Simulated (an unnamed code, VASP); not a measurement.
# HfO2 in two plane-wave programs, part 3 of 3

Wanted: the spread between two codes on one cell, functional and k mesh. The cell is taken from a series of runs on this material, whose earlier steps may have relaxed, scaled, displaced or heated it; both programs get it as it stands.

VASP 6.6.1 and the unnamed code.

So far: Set-up; the unnamed code: zone-centre phonons, LDA; VASP: zone-centre phonons, LDA.

## (3) VASP: zone-centre phonons, LDA (continued)

Level of this step: LDA; plane waves and PAW (O, Hf_pv) (VASP).

Numbers of over 12 decimals in the logs are rounded to 6 here.

Parts of OUTCAR (step 3):

```text
ion  position               nearest neighbor table
   1  0.250  0.250  0.250-   3 2.18   3 2.18   3 2.18   3 2.18
   2  0.750  0.750  0.750-   3 2.18   3 2.18   3 2.18   3 2.18
   3  0.000  0.000  0.000-   2 2.18   2 2.18   2 2.18   1 2.18   2 2.18   1 2.18   1 2.18   1 2.18

  LATTYP: Found a body centered tetragonal cell.
 ALAT       =     3.5721265578
 C/A-ratio  =     1.3948582624

 Subroutine GETGRP returns: Found 16 space group operations
 (whereof 16 operations were pure point group operations)

The static configuration has the point symmetry D_4h.

 Found     59 irreducible k-points:

   k-points           NKPTS =     59   k-points in BZ     NKDIM =     59   number of bands    NBANDS=     17

   dimension x,y,z NGX =    28 NGY =   28 NGZ =   30
   dimension x,y,z NGXF=    56 NGYF=   56 NGZF=   60

   ENCUT  =  600.0 eV  44.10 Ry    6.64 a.u.   7.09  7.09  7.13*2*pi/ulx,y,z

   NELECT =      22.0000    total number of electrons

 k-points in reciprocal lattice and weights: Automatic mesh
   0.00000000  0.00000000  0.00000000       0.002
   0.12500000 -0.00000000  0.00000000       0.016
   0.25000000 -0.00000000  0.00000000       0.016
   0.37500000  0.00000000  0.00000000       0.016
   0.50000000 -0.00000000  0.00000000       0.008
   0.12500000  0.12500000  0.00000000       0.004
   0.25000000  0.12500000  0.00000000       0.016
   0.37500000  0.12500000  0.00000000       0.016
   0.50000000  0.12500000  0.00000000       0.016
[...]
-0.37500000  0.12500000  0.50000000       0.008
  -0.25000000  0.25000000  0.50000000       0.004

 average (electrostatic) potential at core
       1 -70.4609       2 -70.4609       3 -37.3565

  Total       -2.0055071     -2.0055071     -0.6798699      0.0000000     -0.0000000      0.0000000
  in kB     -101.0774296   -101.0774296    -34.2654002      0.0000000     -0.0000000      0.0000000
  external PRESSURE =     -78.8067531 kB  Pullay stress =       0.0000000 kB

  energy-cutoff  :      600.00
  volume of cell :       31.79
      direct lattice vectors                 reciprocal lattice vectors
     0.000000000  2.525874912  2.491305122    -0.197951212  0.197951212  0.200698018
     2.525874912  0.000000000  2.491305122     0.197951212 -0.197951212  0.200698018
     2.525874912  2.525874912  0.000000000     0.197951212  0.197951212 -0.200698018

 POSITION                                       TOTAL-FORCE (eV/Angst)
 -----------------------------------------------------------------------------------
      1.26294      1.26294      1.24565         0.000000      0.000000      0.000000
      3.78881      3.78881      3.73696        -0.000000     -0.000000     -0.000000
      0.00000      0.00000      0.00000         0.000000      0.000000      0.000000
 -----------------------------------------------------------------------------------
    total drift:                                0.000000      0.000000      0.000000

 MACROSCOPIC STATIC DIELECTRIC TENSOR (including local field effects in DFT)
 ------------------------------------------------------
           5.382711     0.000000     0.000000
           0.000000     5.382711     0.000000
           0.000000     0.000000     5.287862
 ------------------------------------------------------

 PIEZOELECTRIC TENSOR (including local field effects)  for field in x, y, z        (C/m^2)
          XX          YY          ZZ          XY          YZ          ZX
  --------------------------------------------------------------------------------
  x     0.00000     0.00000     0.00000     0.00000     0.00000     0.00000
  y     0.00000     0.00000     0.00000     0.00000     0.00000     0.00000
  z     0.00000     0.00000     0.00000     0.00000     0.00000     0.00000

 BORN EFFECTIVE CHARGES (including local field effects) (in |e|, cummulative output)
 ---------------------------------------------------------------------------------
 ion    1
    1    -2.78750     0.00000     0.00000
    2     0.00000    -2.78750     0.00000
    3     0.00000     0.00000    -2.74095
 ion    2
    1    -2.78750     0.00000     0.00000
    2     0.00000    -2.78750     0.00000
    3     0.00000     0.00000    -2.74095
 ion    3
    1     5.57500     0.00000     0.00000
    2     0.00000     5.57500     0.00000
    3     0.00000     0.00000     5.48190

 Eigenvectors and eigenvalues of the dynamical matrix
 ----------------------------------------------------

   1 f  =   17.857954 THz   112.204837 2PiTHz  595.677240 cm-1    73.854532 meV
             X         Y         Z           dx          dy          dz
      1.262937  1.262937  1.245653    -0.000000   -0.000000   -0.707107
      3.788812  3.788812  3.736958     0.000000   -0.000000    0.707107
      0.000000  0.000000  0.000000     0.000000   -0.000000    0.000000

   2 f  =   17.131290 THz   107.639072 2PiTHz  571.438338 cm-1    70.849292 meV
             X         Y         Z           dx          dy          dz
      1.262937  1.262937  1.245653     0.136108   -0.693884   -0.000000
      3.788812  3.788812  3.736958    -0.136108    0.693884    0.000000
      0.000000  0.000000  0.000000     0.000000    0.000000    0.000000

   3 f  =   17.131290 THz   107.639072 2PiTHz  571.438338 cm-1    70.849292 meV
             X         Y         Z           dx          dy          dz
      1.262937  1.262937  1.245653    -0.693884   -0.136108    0.000000
      3.788812  3.788812  3.736958     0.693884    0.136108   -0.000000
      0.000000  0.000000  0.000000     0.000000    0.000000    0.000000

   4 f  =    6.904787 THz    43.384056 2PiTHz  230.318900 cm-1    28.555891 meV
             X         Y         Z           dx          dy          dz
      1.262937  1.262937  1.245653    -0.000000   -0.000000   -0.650947
      3.788812  3.788812  3.736958    -0.000000   -0.000000   -0.650947
      0.000000  0.000000  0.000000    -0.000000    0.000000    0.390560

   5 f  =    6.816026 THz    42.826356 2PiTHz  227.358163 cm-1    28.188807 meV
             X         Y         Z           dx          dy          dz
      1.262937  1.262937  1.245653    -0.650974   -0.000000   -0.000000
      3.788812  3.788812  3.736958    -0.650974   -0.000000    0.000000
      0.000000  0.000000  0.000000     0.390469    0.000000   -0.000000

   6 f  =    6.816026 THz    42.826356 2PiTHz  227.358163 cm-1    28.188807 meV
             X         Y         Z           dx          dy          dz
      1.262937  1.262937  1.245653    -0.000000    0.650974   -0.000000
      3.788812  3.788812  3.736958    -0.000000    0.650974   -0.000000
      0.000000  0.000000  0.000000     0.000000   -0.390469    0.000000

   7 f/i=    0.004175 THz     0.026229 2PiTHz    0.139246 cm-1     0.017264 meV
             X         Y         Z           dx          dy          dz
      1.262937  1.262937  1.245653     0.272899    0.041942   -0.000000
      3.788812  3.788812  3.736958     0.272899    0.041942   -0.000000
      0.000000  0.000000  0.000000     0.909932    0.139848   -0.000000

   8 f/i=    0.004175 THz     0.026229 2PiTHz    0.139246 cm-1     0.017264 meV
             X         Y         Z           dx          dy          dz
      1.262937  1.262937  1.245653    -0.041942    0.272899   -0.000000
      3.788812  3.788812  3.736958    -0.041942    0.272899   -0.000000
      0.000000  0.000000  0.000000    -0.139848    0.909932   -0.000000

   9 f/i=    0.004909 THz     0.030841 2PiTHz    0.163730 cm-1     0.020300 meV
             X         Y         Z           dx          dy          dz
      1.262937  1.262937  1.245653    -0.000000    0.000000    0.276168
      3.788812  3.788812  3.736958    -0.000000    0.000000    0.276168
      0.000000  0.000000  0.000000    -0.000000    0.000000    0.920578

 MACROSCOPIC STATIC DIELECTRIC TENSOR IONIC CONTRIBUTION
 ------------------------------------------------------
          34.238912    -0.000000    -0.000000
          -0.000000    34.238912     0.000000
          -0.000000     0.000000    32.250141
 ------------------------------------------------------

 ELASTIC MODULI CONTR FROM IONIC RELAXATION (kBar)
 Direction    XX          YY          ZZ          XY          YZ          ZX
 --------------------------------------------------------------------------------
 XX          -0.0000      0.0000     -0.0000      0.0000      0.0000     -0.0000
 YY           0.0000     -0.0000     -0.0000      0.0000     -0.0000      0.0000
 ZZ          -0.0000     -0.0000     -0.0000      0.0000     -0.0000     -0.0000
 XY           0.0000      0.0000      0.0000   -265.2055      0.0000      0.0000
 YZ           0.0000     -0.0000     -0.0000      0.0000   -270.1477      0.0000
 ZX          -0.0000      0.0000     -0.0000      0.0000      0.0000   -258.1717
 --------------------------------------------------------------------------------

 PIEZOELECTRIC TENSOR IONIC CONTR  for field in x, y, z        (C/m^2)
          XX          YY          ZZ          XY          YZ          ZX
  --------------------------------------------------------------------------------
  x     0.00000    -0.00000     0.00000    -0.00000    -0.00000     0.00000
  y     0.00000     0.00000     0.00000     0.00000     0.00000     0.00000
  z    -0.00000    -0.00000    -0.00000     0.00000    -0.00000    -0.00000
```

## (4) Differences

Known differences besides the potentials themselves: the two LDA forms differ slightly; fixed occupations in the unnamed code, narrow Gaussian smearing in VASP; the data sets hold 38 valence electrons in the unnamed code (on its PAW soft_1 files) and 22 in VASP; the cutoff is 420 eV in the unnamed code and 600 eV in VASP; VASP's log shows a relativistic correction to its local exchange, the unnamed code's none. Total energies have different zeros and are not compared.

Compared:

| quantity | unnamed code | VASP | difference |
| --- | --- | --- | --- |
| ε∞ xx | 5.43 | 5.38 | +0.97 % |
| ε∞ yy | 5.43 | 5.38 | +0.97 % |
| ε∞ zz | 5.34 | 5.29 | +0.95 % |
| Born charge of O1 (mean of the diagonal) (e) | -2.79 | -2.77 | -0.02 |
| Born charge of Hf3 (mean of the diagonal) (e) | 5.58 | 5.54 | +0.04 |
| optical mode 1 to 2 (cm⁻¹) | 230.4 | 227.4 | +1.33 % |
| optical mode 3 (cm⁻¹) | 233.2 | 230.3 | +1.26 % |
| optical mode 4 to 5 (cm⁻¹) | 573.9 | 571.4 | +0.44 % |
| optical mode 6 (cm⁻¹) | 597.8 | 595.7 | +0.36 % |

Modes are paired by rising frequency, not by their patterns, so a pair may set unlike modes beside each other; they are those without the splitting of longitudinal modes.

## (5) Summary of results

```yaml
r_m_s_difference_of_the_optical_zone_centre_modes_each_program_s_sorted_by_frequency_zone_centre_phonons_lda: 2.7 cm⁻¹
difference_in_optical_mode_1_to_2_zone_centre_phonons_lda: +1.3 %
```

The r.m.s. difference of the optical zone-centre modes, each program's sorted by frequency is 2.7 cm⁻¹ (zone-centre phonons, LDA). The data sets hold unlike numbers of valence electrons (38 in the unnamed code and 22 in VASP), so part of the differences may come from the potentials. Among the rows given in per cent, the largest difference of the zone-centre phonons, LDA pair is in optical mode 1 to 2, +1.3 %. How closely two codes agree says nothing of how well the functional describes the real material.

Run times and hardware (LDA, HfO2, 3 atoms, k-mesh 8×8×8), on shared hosts:

| program | run | cutoff | hardware | wall time |
| --- | --- | --- | --- | --- |
| VASP | DFPT phonons and dielectric response | 600 eV | 2 MPI ranks of AMD EPYC 7571 | not given |
| unnamed code | DFPT phonons | 420 eV | 8 threads of Arm Neoverse N1 | 46 s |

[Lines on the potential files, build, host, timing and source positions are cut from VASP's logs without a mark.]

[Logs are printed without paths, hosts, clocks, repeated set-up lines and the standing remarks that a program may print on its own settings, such as how far it seeks lower states.]

[Hosts, paths, dates, database ids (printed as entryN), source tags and the programs' standing remarks are cut or masked in the printed files.]

[VASP runs that did not converge can be left out without a line of their own.]
